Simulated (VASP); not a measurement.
# ScZn (Pm-3m) in VASP: settings compared

The runs below take ScZn through single point, with PBEsol+D3(BJ), BLYP+D3(BJ), PBEsol.

Program: VASP 6.6.1. These are calculated values, not measurements. Logs are shortened: lines on timing, memory, paths and dates and some standing lists are left out, and cuts for length are marked.

## (1) The cell of the first run

It takes space group Pm-3m (No. 221, cubic). The conventional cell has a = 3.252 Å, b = 3.252 Å, c = 3.252 Å, α = 90.00°, β = 90.00°, γ = 90.00°. Within 3.7 Å of Sc (site symmetry m-3m) lie 8 Zn at 2.82 Å and 6 Sc at 3.25 Å. Zn (site symmetry m-3m) has 8 Sc at 2.82 Å and 6 Zn at 3.25 Å within 3.7 Å.

## (2) Single point, PBEsol+D3(BJ)

INCAR

```
PREC = Accurate
ENCUT = 500
EDIFF = 1E-6
ISMEAR = 1
SIGMA = 0.05
LREAL = False
LASPH = True
NELM = 120
ALGO = Normal
ISIF = 2
LWAVE = False
LCHARG = False
GGA = PS
IVDW = 12
NBANDS = 18
GGA_COMPAT = False
```

KPOINTS

```
Automatic mesh
0
Gamma
  8 8 8
```

POSCAR

```
ScZn
1.0
    3.2519168020      0.0000000000      0.0000000000
    0.0000000000      3.2519168020      0.0000000000
    0.0000000000      0.0000000000      3.2519168020
Sc Zn
1 1
Direct
    0.0000000000      0.0000000000      0.0000000000
    0.5000000000      0.5000000000      0.5000000000
```

Potentials or basis: VASP PAW PBE potentials, release 64 (Sc_sv, Zn).

The run is started by

```console
> cat potpaw_PBE.64/Sc_sv/POTCAR potpaw_PBE.64/Zn/POTCAR > POTCAR
> mpirun -np 1 vasp_std > vasp.out
```

OUTCAR:

```text
PREC = Accurate
   ENCUT = 500
   EDIFF = 1E-6
   ISMEAR = 1
   LREAL = False
   LASPH = True
   NELM = 120
   ISIF = 2
   GGA = PS
   IVDW = 12
 IVDW          = 12

 ion  position               nearest neighbor table
   1  0.000  0.000  0.000-   2 2.82   2 2.82   2 2.82   2 2.82   2 2.82   2 2.82   2 2.82   2 2.82

   2  0.500  0.500  0.500-   1 2.82   1 2.82   1 2.82   1 2.82   1 2.82   1 2.82   1 2.82   1 2.82

  LATTYP: Found a simple cubic cell.
 ALAT       =     3.2519168020

  Lattice vectors:

 A1 = (   3.2519168020,   0.0000000000,   0.0000000000)
 A2 = (   0.0000000000,   3.2519168020,   0.0000000000)
 A3 = (   0.0000000000,   0.0000000000,   3.2519168020)

Analysis of symmetry for initial positions (statically):
=====================================================================
 Subroutine PRICEL returns:
 Original cell was already a primitive cell.

 Routine SETGRP: Setting up the symmetry group for a
 simple cubic supercell.

 Subroutine GETGRP returns: Found 48 space group operations
 (whereof 48 operations were pure point group operations)
 out of a pool of 48 trial point group operations.

The static configuration has the point symmetry O_h .

Analysis of symmetry for dynamics (positions and initial velocities):
=====================================================================
 Subroutine PRICEL returns:
 Original cell was already a primitive cell.

 Routine SETGRP: Setting up the symmetry group for a
 simple cubic supercell.

 Subroutine GETGRP returns: Found 48 space group operations
 (whereof 48 operations were pure point group operations)
 out of a pool of 48 trial point group operations.

The dynamic configuration has the point symmetry O_h .

 Subroutine INISYM returns: Found 48 space group operations
 (whereof 48 operations are pure point group operations),
 and found     1 'primitive' translations

----------------------------------------------------------------------------------------

                                     Primitive cell

  volume of cell :      34.3889

  direct lattice vectors                    reciprocal lattice vectors
     3.251916802  0.000000000  0.000000000     0.307510942  0.000000000  0.000000000
     0.000000000  3.251916802  0.000000000     0.000000000  0.307510942  0.000000000
     0.000000000  0.000000000  3.251916802     0.000000000  0.000000000  0.307510942

  length of vectors
     3.251916802  3.251916802  3.251916802     0.307510942  0.307510942  0.307510942

  position of ions in fractional coordinates (direct lattice)
     0.000000000  0.000000000  0.000000000
     0.500000000  0.500000000  0.500000000

  ion indices of the primitive-cell ions
   primitive index   ion index
                 1           1
                 2           2

----------------------------------------------------------------------------------------

 KPOINTS: Automatic mesh

Automatic generation of k-mesh.
 Grid dimensions read from file:
 generate k-points for:    8    8    8

 Generating k-lattice:

  Cartesian coordinates                     Fractional coordinates (reciprocal lattice)
     0.038438868  0.000000000  0.000000000     0.125000000  0.000000000  0.000000000
     0.000000000  0.038438868  0.000000000     0.000000000  0.125000000  0.000000000
     0.000000000  0.000000000  0.038438868     0.000000000  0.000000000  0.125000000

  Length of vectors
     0.038438868  0.038438868  0.038438868

  Shift w.r.t. Gamma in fractional coordinates (k-lattice)
     0.000000000  0.000000000  0.000000000

 Subroutine IBZKPT returns following result:
 ===========================================

 Found     35 irreducible k-points:

 Following reciprocal coordinates:
            Coordinates               Weight
  0.000000  0.000000  0.000000      1.000000
  0.125000  0.000000  0.000000      6.000000
  0.250000  0.000000  0.000000      6.000000
  0.375000  0.000000  0.000000      6.000000
  0.500000  0.000000  0.000000      3.000000
  0.125000  0.125000  0.000000     12.000000
[... 16 lines left out ...]
  0.375000  0.375000  0.125000     24.000000
  0.500000  0.375000  0.125000     24.000000
 [... further k-points ...]
   k-points           NKPTS =     35   k-points in BZ     NKDIM =     35   number of bands    NBANDS=     18
   number of dos      NEDOS =    301   number of ions     NIONS =      2
   total plane-waves  NPLWV =  13824
   dimension x,y,z NGX =    24 NGY =   24 NGZ =   24
   dimension x,y,z NGXF=    48 NGYF=   48 NGZF=   48
   ions per type =               1   1
   NGX,Y,Z   is equivalent  to a cutoff of  12.27, 12.27, 12.27 a.u.
   NGXF,Y,Z  is equivalent  to a cutoff of  24.54, 24.54, 24.54 a.u.
 SYSTEM =  unknown system
   PREC   = accura    normal or accurate (medium, high low for compatibility)
   ISTART =      0    job   : 0-new  1-cont  2-samecut
   ICHARG =      2    charge: 1-file 2-atom 10-const
   ISPIN  =      1    spin polarized calculation?
   LNONCOLLINEAR =      F non collinear calculations
   LSORBIT =      F    spin-orbit coupling
   LASPH  =      T    aspherical Exc in radial PAW
   ENCUT  =  500.0 eV  36.75 Ry    6.06 a.u.   5.93  5.93  5.93*2*pi/ulx,y,z
   NELM   =    120;   NELMIN=  2; NELMDL= -5     # of ELM steps
   EDIFF  = 0.1E-05   stopping-criterion for ELM
   LREAL  =      F    real-space projection
   EDIFFG = 0.1E-04   stopping-criterion for IOM
   NSW    =      0    number of steps for IOM
   IBRION =     -1    ionic relax: 0-MD 1-quasi-New 2-CG
   NFREE  =      0    steps in history (QN), initial steepest desc. (CG)
   ISIF   =      2    stress and relaxation
   ISYM   =      2    0-nonsym 1-usesym 2-fastsym
   POTIM  = 0.5000    time-step for ionic-motion
   TEBEG  =    0.0;   TEEND  =   0.0 temperature during run
   PSTRESS=    0.0 pullay stress
   NELECT =      23.0000    total number of electrons
   NUPDOWN=      -1.0000    fix difference up-down
   EMIN   =  10.00;   EMAX   =-10.00  energy-range for DOS
   EFERMI =   0.00;   METHOD = LEGACY
   ISMEAR =     1;   SIGMA  =   0.05  broadening in eV -4-tet -1-fermi 0-gaus
   EFERMI_NEDOS =   21; number of points for ismear=-14 and -15
   IALGO  =     38    algorithm
   IMIX   =      4    mixing-type and parameters
     AMIX     =   0.40;   BMIX     =  1.00
     AMIX_MAG =   1.60;   BMIX_MAG =  1.00
  volume/ion in A,a.u.               =      17.19       116.03
  Fermi-wavevector in a.u.,A,eV,Ry     =   1.431676  2.705475 27.887802  2.049696
  Thomas-Fermi vector in A             =   2.551386
   LORBIT       =      0    0 simple, 1 ext, 2 COOP (PROOUT), +10 PAW based schemes
   GGA     = PS    functional components
   LHFCALC =     F    Hartree Fock is set to
   AEXX    =    0.0000 exact exchange contribution
   IVDW    =    12    specifies the selected vdW correction
   LEPSILON=     F    determine dielectric tensor
   LRPA    =     F    only Hartree local field effects (RPA)
 non-spin polarized calculation
 Methfessel and Paxton  Order N= 1 SIGMA  =   0.05
  energy-cutoff  :      500.00
  volume of cell :       34.39
 maximum number of plane-waves:       912
 NGX is ok and might be reduce to    24
   NGX = 11   NGY = 11   NGZ = 11

 number of electron      23.0000006 magnetization

 Free energy of the ion-electron system (eV)
  ---------------------------------------------------
  ext. energy  EPLUGINS =         0.00000000
  ---------------------------------------------------
  free energy    TOTEN  =        -8.93433842 eV

  energy without entropy =       -8.93290655  energy(sigma->0) =       -8.93386113

 E-fermi :   4.1159     XC(G=0): -11.3575

 val. band max:        4.0802163764   @ k =   0.1250   0.1250   0.0000
 cond. band min:       4.1222258197   @ k =   0.3750   0.2500   0.1250
 fundamental gap:      0.0420094433
 Fermi energy:         4.1159021968

 k-point     1 :       0.0000    0.0000    0.0000
  band No.  band energies     occupation
      1     -45.1218      2.00000
      2     -23.7508      2.00000
      3     -23.7508      2.00000
      4     -23.7508      2.00000
      5      -3.9040      2.00000
      6      -3.2482      2.00000
[... 10 lines left out ...]
     17       9.9019      0.00000
     18       9.9019      0.00000

 k-point     2 :       0.1250    0.0000    0.0000
  band No.  band energies     occupation
      1     -45.1183      2.00000
      2     -23.7882      2.00000
      3     -23.7476      2.00000
      4     -23.7476      2.00000
      5      -3.6559      2.00000
      6      -3.2315      2.00000
[... 10 lines left out ...]
     17      10.6021      0.00000
     18      10.6021      0.00000

 k-point     3 :       0.2500    0.0000    0.0000
  band No.  band energies     occupation
      1     -45.1102      2.00000
      2     -23.8775      2.00000
      3     -23.7402      2.00000
      4     -23.7402      2.00000
      5      -3.2000      2.00000
      6      -3.1910      2.00000
[... 10 lines left out ...]
     17      12.0509      0.00000
     18      12.0509      0.00000

 k-point     4 :       0.3750    0.0000    0.0000
  band No.  band energies     occupation
      1     -45.1020      2.00000
      2     -23.9655      2.00000
      3     -23.7327      2.00000
      4     -23.7327      2.00000
      5      -3.1503      2.00000
      6      -3.0836      2.00000
[... 375 lines left out ...]
      4     -23.7522      2.00000
      5      -3.1308      2.00000
      6      -3.0699      2.00000
[... 10 lines left out ...]
     17      10.9418      0.00000
     18      12.9377      0.00000

 k-point    23 :       0.3750    0.3750    0.1250
  band No.  band energies     occupation
      1     -45.0798      2.00000
      2     -23.9319      2.00000
      3     -23.9272      2.00000
      4     -23.7472      2.00000
      5      -3.1841      2.00000
      6      -3.0793      2.00000
[... 10 lines left out ...]
     17       9.8396      0.00000
     18      12.0563      0.00000

 k-point    24 :       0.5000    0.3750    0.1250
  band No.  band energies     occupation
      1     -45.0766      2.00000
      2     -23.9632      2.00000
      3     -23.9243      2.00000
      4     -23.7437      2.00000
      5      -3.2135      2.00000
      6      -3.0824      2.00000
[... 10 lines left out ...]
     17       9.8283      0.00000
     18      11.3860      0.00000

 [... further k-points ...]

------------------------ aborting loop because EDIFF is reached ----------------------------------------

 Edisp (eV)   -0.87451

 E8    (eV) :    -0.5983

  FORCE on cell =-STRESS in cart. coord.  units (eV):
  Direction    XX          YY          ZZ          XY          YZ          ZX
  --------------------------------------------------------------------------------------
  -------------------------------------------------------------------------------------
  Total       0.04019     0.04019     0.04019     0.00000     0.00000    -0.00000
  in kB       1.87253     1.87253     1.87253     0.00000     0.00000    -0.00000
  external pressure =        1.87 kB  Pullay stress =        0.00 kB

 VOLUME and BASIS-vectors are now :
 -----------------------------------------------------------------------------
  energy-cutoff  :      500.00
  volume of cell :       34.39
      direct lattice vectors                 reciprocal lattice vectors
     3.251916802  0.000000000  0.000000000     0.307510942  0.000000000  0.000000000
     0.000000000  3.251916802  0.000000000     0.000000000  0.307510942  0.000000000
     0.000000000  0.000000000  3.251916802     0.000000000  0.000000000  0.307510942

 POSITION                                       TOTAL-FORCE (eV/Angst)
 -----------------------------------------------------------------------------------
      0.00000      0.00000      0.00000         0.000000      0.000000      0.000000
      1.62596      1.62596      1.62596         0.000000      0.000000      0.000000
 -----------------------------------------------------------------------------------
    total drift:                                0.000000      0.000000     -0.000000

  FREE ENERGIE OF THE ION-ELECTRON SYSTEM (eV)
  ---------------------------------------------------
  free  energy   TOTEN  =        -9.8088529375 eV

  energy  without entropy=       -9.8074210657  energy(sigma->0) =       -9.80837565
```

Wall time 19 s (1 thread of AMD EPYC 7R13, shared host); peak memory 0.16 GiB.

Results:

```yaml
Free_energy: -9.8089 eV
Pressure: 0.2 GPa
Band_gap_on_the_k_mesh: zero (an odd number of electrons rules out a gap without spin polarisation)
Dispersion_energy_per_atom: -0.437 eV
```

Levels at points of the mesh, in eV from the Fermi level:
```tsv
k point	band 8	band 9	band 10	band 11	band 12	band 13	band 14	band 15	band 16	band 17
(0.00, 0.00, 0.00)	-7.00	-7.00	-7.00	0.04	0.04	3.20	3.20	3.20	5.79	5.79
(0.50, 0.00, 0.00)	-7.07	-6.96	-4.50	-3.84	0.32	1.27	1.27	3.22	4.30	10.09
(0.50, 0.50, 0.00)	-7.14	-6.79	-3.73	-0.60	-0.60	0.28	2.30	2.30	4.01	5.92
(0.50, 0.50, 0.50)	-6.79	-6.79	-1.92	-1.92	-1.92	1.09	4.08	4.08	5.45	5.45
```

Caveat: the PAW data sets were made with another functional, which shifts forces and pressure a little.

## (3) Single point, BLYP+D3(BJ)

This run uses another cell than the first one, of 17.41 Å³/atom.

INCAR

```
SYSTEM = ScZn
  PREC = Accurate
  ENCUT = 500
  EDIFF = 1E-6
  ISMEAR = 1
  SIGMA = 0.05
  LREAL = .False.
  LASPH = .True.
  NELM = 120
  ALGO = Normal
  ISIF = 2
  LWAVE = .False.
  LCHARG = .False.
  GGA = B5
  ALDAX = 1.0
  AGGAX = 1.0
  AGGAC = 1.0
  ALDAC = 0.0
  IVDW = 12
  VDW_S6 = 1.0
  VDW_S8 = 2.6996
  VDW_A1 = 0.4298
  VDW_A2 = 4.2359
  NBANDS = 18
  GGA_COMPAT = .False.
```

KPOINTS

```
Automatic mesh
0
Gamma
  8 8 8
  0 0 0
```

POSCAR

```
ScZn
1.0
    3.2652688784      0.0000000000      0.0000000000
    0.0000000000      3.2652688784      0.0000000000
    0.0000000000      0.0000000000      3.2652688784
Sc Zn
1 1
Direct
    0.0000000000      0.0000000000      0.0000000000
    0.5000000000      0.5000000000      0.5000000000
```

Potentials or basis: VASP PAW PBE potentials, release 64 (Sc_sv, Zn).

The run is started by

```console
> cat potpaw_PBE.64/Sc_sv/POTCAR potpaw_PBE.64/Zn/POTCAR > POTCAR
> mpirun -np 1 vasp_std > vasp.out
```

Run time: 36 s. Hardware: 1 thread of AMD EPYC 7R13, shared host; peak memory 0.16 GiB.

The run converged. Its results:

| Property | Result |
| --- | --- |
| Free energy | -8.4552 eV |
| Pressure | 0.3 GPa |
| Band gap on the k mesh | zero (an odd number of electrons rules out a gap without spin polarisation) |
| Dispersion energy per atom | -1.038 eV |

Levels at points of the mesh, in eV from the Fermi level:
```tsv
k point	band 8	band 9	band 10	band 11	band 12	band 13	band 14	band 15	band 16	band 17
(0.00, 0.00, 0.00)	-7.17	-7.17	-7.17	0.03	0.03	2.96	2.96	2.96	5.74	5.74
(0.50, 0.00, 0.00)	-7.24	-7.14	-4.53	-3.66	0.30	1.14	1.14	2.98	4.04	10.21
(0.50, 0.50, 0.00)	-7.31	-6.98	-3.80	-0.48	-0.48	0.31	2.12	2.12	3.72	5.53
(0.50, 0.50, 0.50)	-6.98	-6.98	-1.89	-1.89	-1.89	0.80	3.79	3.79	5.66	5.66
```

Caveat: the dispersion term is far too large for a dense solid, which distorts pressure and volume; the PAW data sets were made with another functional, which shifts forces and pressure a little.

## (4) Single point, PBEsol

This run uses another cell than the first one, of 17.99 Å³/atom.

INCAR

```
SYSTEM = ScZn
PREC = Accurate ; ENCUT = 500
EDIFF = 1E-6 ; ISMEAR = 1
SIGMA = 0.05 ; LREAL = .False.
LASPH = .True. ; NELM = 120
ALGO = Normal ; ISIF = 2
LWAVE = .False. ; LCHARG = .False.
GGA = PS ; NBANDS = 18
GGA_COMPAT = .False.
```

KPOINTS is that of step 3.

POSCAR

```
ScZn
1.0
    3.3014110796      0.0000000000      0.0000000000
    0.0000000000      3.3014110796      0.0000000000
    0.0000000000      0.0000000000      3.3014110796
Sc Zn
1 1
Direct
    0.0000000000      0.0000000000      0.0000000000
    0.5000000000      0.5000000000      0.5000000000
```

The run is started by

```console
> cat potpaw_PBE.64/Sc_sv/POTCAR potpaw_PBE.64/Zn/POTCAR > POTCAR
> mpirun -np 1 vasp_std > vasp.out
```

Run time: 20 s. Hardware: 1 thread of AMD EPYC 7R13, shared host; peak memory 0.15 GiB.

It converged, with:

```
Free energy            : -8.9569 eV
Pressure               : 0.1 GPa
Band gap on the k mesh : zero (an odd number of electrons rules out a gap without spin polarisation)
```

Levels at points of the mesh, in eV from the Fermi level:
```
           k point  band 8  band 9  band 10  band 11  band 12  band 13  band 14  band 15  band 16  band 17
(0.00, 0.00, 0.00)   -6.93   -6.93    -6.93     0.04     0.04     3.03     3.03     3.03     5.56     5.56
(0.50, 0.00, 0.00)   -7.00   -6.90    -4.48    -3.75     0.33     1.22     1.22     3.06     4.07     9.87
(0.50, 0.50, 0.00)   -7.07   -6.75    -3.66    -0.62    -0.62     0.24     2.18     2.18     3.79     5.55
(0.50, 0.50, 0.50)   -6.74   -6.74    -1.81    -1.81    -1.81     0.90     3.86     3.86     5.17     5.17
```

Caveat: the PAW data sets were made with another functional, which shifts forces and pressure a little.

## (5) The runs side by side

| level | cell | gap on the mesh (eV) | pressure (GPa) |
| --- | --- | --- | --- |
| PBEsol+D3(BJ) | a = 3.252 Å, 2 atoms | none | 0.2 |
| BLYP+D3(BJ) | a = 3.265 Å, 2 atoms | none | 0.3 |
| PBEsol | a = 3.301 Å, 2 atoms | none | 0.1 |

Alike in all rows: task single point; potentials or basis VASP PAW PBE potentials, release 64 (Sc_sv, Zn); no spin polarisation; k mesh 8 × 8 × 8; cutoff (eV) 500; smearing methfessel-paxton 0.05 eV.

Caveats: the PAW data sets were made with another functional, which shifts forces and pressure a little; the dispersion term is far too large for a dense solid, which distorts pressure and volume (at least some runs).

Total energies depend on the potentials used, so only differences within one code and one set of settings carry meaning.

The gap in the log of VASP goes by the Fermi energy; the results here count the filled bands.